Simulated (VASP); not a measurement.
InSb (zinc blende): the lattice constant a from VASP (plane waves, PAW) at several levels of theory. Static lattice. The hybrids (HSE06 and HSEsol) ran on a coarser k-mesh (6×6×6) than the other levels (10×10×10), so part of their difference from the rest may come from the mesh.

```
level   lattice constant a (Å)  error against measurement
------  ----------------------  -------------------------
LDA                      6.455                     -0.2 %
PBE                      6.635                     +2.6 %
PBEsol                   6.521                     +0.8 %
r2SCAN                   6.558                     +1.4 %
HSE06                    6.524                     +0.9 %
HSEsol                   6.456                     -0.2 %
```

Measured: 6.468 Å at 0 K (as given by Daniel Mejia-Rodriguez et al., Physical Review B (2018), arXiv:1807.09216; static lattice: zero-point anharmonic expansion removed).

The cell of the LDA run:

```xyz
2
Lattice="0.0000 3.2277 3.2277 3.2277 0.0000 3.2277 3.2277 3.2277 0.0000" Properties=species:S:1:pos:R:3 pbc="T T T"
In     3.2277     3.2277     0.0000
Sb     1.6138     1.6138     1.6138
```

Only levels that ran to the end are used. Left out are those held back, those with too coarse a band path, GW runs whose mesh misses a band edge, hybrids' fits of cells that aren't cubic and levels without matching references; a question may draw on a part of the rest.

The compound is InSb in the zinc blende structure.
